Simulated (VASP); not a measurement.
# AlH3 (R-3c) in VASP: electric field gradients with HSE06

Aim: the electric field gradients of AlH3 with HSE06.

All numbers are computed with VASP 6.6.1; they aren't measurements. Logs are shortened: lines on timing, memory, paths and dates and some standing lists are left out, and cuts for length are marked.

### Step 1. The cell of the first run

The structure is trigonal, space group R-3c (No. 167). The conventional cell has a = 4.449 Å, b = 4.449 Å, c = 11.804 Å, α = 90.00°, β = 90.00°, γ = 120.00°. Al (site symmetry -3) has 6 H at 1.73 Å within 2.3 Å. H (site symmetry 2) has 2 Al at 1.73 Å within 2.3 Å.

### Step 2. Electric field gradients, HSE06

The input, POSCAR:

```
AlH3
1.0
    2.2246500000      1.2844022764      3.9345666667
   -2.2246500000      1.2844022764      3.9345666667
    0.0000000000     -2.5688045527      3.9345666667
Al H
2 6
Direct
    0.0000000000      0.0000000000      0.0000000000
    0.5000000000      0.5000000000      0.5000000000
    0.8887978158      0.2500000000      0.6112021842
    0.2500000000      0.6112021842      0.8887978158
    0.6112021842      0.8887978158      0.2500000000
    0.1112021842      0.7500000000      0.3887978158
    0.7500000000      0.3887978158      0.1112021842
    0.3887978158      0.1112021842      0.7500000000
```

The input, INCAR.step1:

```
SYSTEM = AlH3
ALGO = Normal
EDIFF = 1E-5
ENCUT = 520
GGA = PE
ISIF = 2
ISMEAR = 0
LASPH = .True.
LCHARG = .False.
LREAL = .False.
LUSENCCL = .False.
LWAVE = .True.
NBANDS = 16
NELM = 60
PREC = Accurate
SIGMA = 0.01
```

The input, INCAR.step2:

```
SYSTEM = AlH3
ALGO = Normal
EDIFF = 1E-8
ENCUT = 520
GGA = PE
HFSCREEN = 0.2079
ISIF = 2
ISMEAR = 0
ISTART = 1
LASPH = .True.
LCHARG = .False.
LEFG = .True.
LHFCALC = .True.
LREAL = .False.
LUSENCCL = .False.
LWAVE = .False.
NBANDS = 16
NELM = 60
PREC = Accurate
PRECFOCK = Fast
SIGMA = 0.01
```

The input, KPOINTS:

```
k-points
0
Gamma
  4 4 4
  0 0 0
```

Potentials or basis: VASP PAW PBE potentials, release 64 (Al, H).

Run with:

```console
cat potpaw_PBE.64/Al/POTCAR potpaw_PBE.64/H/POTCAR > POTCAR
cp INCAR.step1 INCAR
mpirun -np 1 vasp_std > vasp.out
cp INCAR.step2 INCAR
mpirun -np 1 vasp_std > vasp.out
```

OUTCAR:

```text
SYSTEM = AlH3
   EDIFF = 1E-8
   ENCUT = 520
   GGA = PE
   HFSCREEN = 0.2079
   ISIF = 2
   ISMEAR = 0
   ISTART = 1
   LASPH = .True.
   LHFCALC = .True.
   LREAL = .False.
   NELM = 60
   PREC = Accurate
   PRECFOCK = Fast

 ion  position               nearest neighbor table
   1  0.000  0.000  0.000-   4 1.73   7 1.73   6 1.73   3 1.73   5 1.73   8 1.73   2 3.24   2 3.24
                             2 3.24   2 3.24   2 3.24   2 3.24
   2  0.500  0.500  0.500-   3 1.73   6 1.73   4 1.73   7 1.73   5 1.73   8 1.73   1 3.24   1 3.24
                             1 3.24   1 3.24   1 3.24   1 3.24
   3  0.889  0.250  0.611-   2 1.73   1 1.73
   4  0.250  0.611  0.889-   1 1.73   2 1.73
   5  0.611  0.889  0.250-   1 1.73   2 1.73
   6  0.111  0.750  0.389-   2 1.73   1 1.73
   7  0.750  0.389  0.111-   1 1.73   2 1.73
   8  0.389  0.111  0.750-   1 1.73   2 1.73

  LATTYP: Found a trigonal (rhomboedric) cell.
 ALAT       =     4.6988904738
 COS(alpha) =     0.5517061931

  Lattice vectors:

 A1 = (   2.2246500000,   1.2844022764,   3.9345666667)
 A2 = (  -2.2246500000,   1.2844022764,   3.9345666667)
 A3 = (   0.0000000000,  -2.5688045527,   3.9345666667)

Analysis of symmetry for initial positions (statically):
=====================================================================
 Subroutine PRICEL returns:
 Original cell was already a primitive cell.

 Routine SETGRP: Setting up the symmetry group for a
 trigonal (rhombohedral) supercell.

 Subroutine GETGRP returns: Found 12 space group operations
 (whereof  6 operations were pure point group operations)
 out of a pool of 12 trial point group operations.

The static configuration has the point symmetry S_6 .
 The point group associated with its full space group is D_3d.

Analysis of symmetry for dynamics (positions and initial velocities):
=====================================================================
 Subroutine PRICEL returns:
 Original cell was already a primitive cell.

 Routine SETGRP: Setting up the symmetry group for a
 trigonal (rhombohedral) supercell.

[... 414 lines left out ...]
     16      15.6210      0.00000

------------------------ aborting loop because EDIFF is reached ----------------------------------------

  FORCE on cell =-STRESS in cart. coord.  units (eV):
  Direction    XX          YY          ZZ          XY          YZ          ZX
  --------------------------------------------------------------------------------------
  -------------------------------------------------------------------------------------
  Total       -1.1991316     -1.1991316     -0.8343332     -0.0000000     -0.0000000      0.0000000
  in kB      -28.4817407    -28.4817407    -19.8170585     -0.0000000     -0.0000000      0.0000000
  external PRESSURE =     -25.5935133 kB  Pullay stress =       0.0000000 kB

 VOLUME and BASIS-vectors are now :
 -----------------------------------------------------------------------------
  energy-cutoff  :      520.00
  volume of cell :       67.45
      direct lattice vectors                 reciprocal lattice vectors
     2.224650000  1.284402276  3.934566667     0.224754456  0.129762046  0.084719198
    -2.224650000  1.284402276  3.934566667    -0.224754456  0.129762046  0.084719198
     0.000000000 -2.568804553  3.934566667     0.000000000 -0.259524091  0.084719198

 POSITION                                       TOTAL-FORCE (eV/Angst)
 -----------------------------------------------------------------------------------
      0.00000      0.00000      0.00000        -0.000000      0.000000      0.000000
      0.00000      0.00000      5.90185        -0.000000      0.000000      0.000000
      1.42110     -0.10738      6.88549        -0.057996     -0.100452      0.000000
     -0.80355     -1.17702      6.88549        -0.057996      0.100452      0.000000
     -0.61755      1.28440      6.88549         0.115992      0.000000      0.000000
     -1.42110      0.10738      4.91821         0.057996      0.100452      0.000000
      0.80355      1.17702      4.91821         0.057996     -0.100452      0.000000
      0.61755     -1.28440      4.91821        -0.115992      0.000000      0.000000
 -----------------------------------------------------------------------------------
    total drift:                               -0.000000     -0.000000      0.000027

  FREE ENERGIE OF THE ION-ELECTRON SYSTEM (eV)
  ---------------------------------------------------
  free  energy   TOTEN  =       -31.9296471808 eV

  energy  without entropy=      -31.9296471808  energy(sigma->0) =      -31.92964718

 Electric field gradients (V/A^2)
---------------------------------------------------------------------
 ion       V_xx      V_yy      V_zz      V_xy      V_xz      V_yz
---------------------------------------------------------------------
   1      -0.167    -0.167     0.334    -0.000    -0.000    -0.000
   2      -0.167    -0.167     0.334    -0.000    -0.000     0.000
   3       2.561    -2.520    -0.041    -4.401     8.089    -4.670
   4       2.561    -2.520    -0.041     4.401    -8.089    -4.670
   5      -5.061     5.102    -0.041    -0.000    -0.000     9.340
   6       2.561    -2.520    -0.041    -4.401     8.089    -4.670
   7       2.561    -2.520    -0.041     4.401    -8.089    -4.670
   8      -5.061     5.102    -0.041    -0.000    -0.000     9.340
---------------------------------------------------------------------

 Electric field gradients after diagonalization (V/A^2)
 (convention: |V_zz| > |V_xx| > |V_yy|)
----------------------------------------------------------------------
 ion       V_xx      V_yy      V_zz     asymmetry (V_yy - V_xx)/ V_zz
----------------------------------------------------------------------
   1      -0.167    -0.167     0.334       0.000
   2      -0.167    -0.167     0.334       0.000
   3      -7.157    -5.061    12.218       0.172
   4      -7.157    -5.061    12.218       0.172
   5      -7.157    -5.061    12.218       0.172
   6      -7.157    -5.061    12.218       0.172
   7      -7.157    -5.061    12.218       0.172
   8      -7.157    -5.061    12.218       0.172
----------------------------------------------------------------------

           NMR quadrupolar parameters

 Cq : quadrupolar parameter    Cq=e*Q*V_zz/h
 eta: asymmetry parameters     (V_yy - V_xx)/ V_zz
 Q  : nuclear electric quadrupole moment in mb (millibarn)
----------------------------------------------------------------------
 ion       Cq(MHz)       eta       Q (mb)
----------------------------------------------------------------------
   1       0.001       0.000       1.000
   2       0.001       0.000       1.000
   3       0.030       0.172       1.000
   4       0.030       0.172       1.000
   5       0.030       0.172       1.000
   6       0.030       0.172       1.000
   7       0.030       0.172       1.000
   8       0.030       0.172       1.000
----------------------------------------------------------------------
```

OUTCAR.step1:

```text
SYSTEM = AlH3
   EDIFF = 1E-5
   ENCUT = 520
   GGA = PE
   ISIF = 2
   ISMEAR = 0
[... 483 lines left out ...]
     -0.61755      1.28440      6.88549         0.067930      0.000000     -0.000000
     -1.42110      0.10738      4.91821         0.033965      0.058829     -0.000000
      0.80355      1.17702      4.91821         0.033965     -0.058829     -0.000000
      0.61755     -1.28440      4.91821        -0.067930      0.000000     -0.000000
 -----------------------------------------------------------------------------------
    total drift:                                0.000000     -0.000000      0.000000

  FREE ENERGIE OF THE ION-ELECTRON SYSTEM (eV)
  ---------------------------------------------------
  free  energy   TOTEN  =       -27.8184513274 eV

  energy  without entropy=      -27.8184513274  energy(sigma->0) =      -27.81845133
```

OSZICAR.step1:

```text
N       E                     dE             d eps       ncg     rms          rms(c)
DAV:   1    -0.266964630442E-01   -0.26696E-01   -0.41629E+03   416   0.572E+02
DAV:   2    -0.277897828362E+02   -0.27763E+02   -0.25650E+02   536   0.980E+01
DAV:   3    -0.291025492013E+02   -0.13128E+01   -0.13102E+01   536   0.191E+01
DAV:   4    -0.291147181046E+02   -0.12169E-01   -0.12168E-01   560   0.210E+00
DAV:   5    -0.291150241142E+02   -0.30601E-03   -0.30601E-03   568   0.337E-01    0.795E+00
DAV:   6    -0.281675353507E+02    0.94749E+00   -0.44941E-01   544   0.312E+00    0.423E+00
DAV:   7    -0.278108549194E+02    0.35668E+00   -0.73979E-01   528   0.426E+00    0.588E-01
DAV:   8    -0.278173952993E+02   -0.65404E-02   -0.18665E-02   504   0.787E-01    0.252E-01
DAV:   9    -0.278183929014E+02   -0.99760E-03   -0.12694E-03   584   0.204E-01    0.118E-01
DAV:  10    -0.278184481046E+02   -0.55203E-04   -0.33886E-04   496   0.871E-02    0.148E-02
DAV:  11    -0.278184513274E+02   -0.32228E-05   -0.22217E-05   568   0.245E-02
   1 F= -.27818451E+02 E0= -.27818451E+02  d E =-.233535E-14
```

Wall time 7.6 min (1 × NVIDIA H100 80GB with 1 thread of AMD EPYC 7R13 (Zen 3), shared host); peak memory 1.3 GiB.

What came out:

```
Free energy                             : -31.9296 eV
Pressure                                : -2.6 GPa
Largest force                           : 0.116 eV/Å
Band gap on the k mesh                  : 3.40 eV (least direct gap 3.46 eV)
Largest electric field gradient by atom : Al +0.3; H +12.2 V/Å²
```

Forces on the atoms (eV/Å):
```
Al   0.000  0.000  0.000
Al   0.000  0.000  0.000
H   -0.058 -0.100  0.000
H   -0.058  0.100  0.000
H    0.116  0.000  0.000
H    0.058  0.100  0.000
H    0.058 -0.100  0.000
H   -0.116  0.000  0.000
```

Levels at points of the mesh, in eV from the valence-band top:
| k point | band 3 | band 4 | band 5 | band 6 | band 7 | band 8 | band 9 | band 10 |
| --- | --- | --- | --- | --- | --- | --- | --- | --- |
| (0.00, 0.00, 0.00) | -1.80 | -1.80 | -0.06 | -0.06 | 3.40 | 7.13 | 7.13 | 7.17 |
| (0.50, 0.00, 0.00) | -1.77 | -1.77 | -1.36 | -1.36 | 5.09 | 5.09 | 8.87 | 8.87 |
| (0.50, 0.50, 0.00) | -3.75 | -3.30 | -3.25 | -0.04 | 6.82 | 8.84 | 9.14 | 9.27 |
| (0.50, 0.50, 0.50) | -1.27 | -1.27 | -1.27 | -1.27 | 6.09 | 6.09 | 9.67 | 9.67 |

Electric field gradients, principal values (V/Å²):
| atom | least | middle | greatest (by size) |
| --- | --- | --- | --- |
| 1 Al | -0.167 | -0.167 | 0.334 |
| 2 Al | -0.167 | -0.167 | 0.334 |
| 3 H | -5.061 | -7.157 | 12.218 |
| 4 H | -5.061 | -7.157 | 12.218 |
| 5 H | -5.061 | -7.157 | 12.218 |
| 6 H | -5.061 | -7.157 | 12.218 |
| 7 H | -5.061 | -7.157 | 12.218 |
| 8 H | -5.061 | -7.157 | 12.218 |

Caveat: the k points lie up to 0.43 Å⁻¹ apart; without QUAD_EFG the Cq values of the log hold for a quadrupole moment of 1 mb, not for the nuclei; the PAW data sets were made with another functional, which shifts forces and pressure a little. A k mesh can miss the band edges.
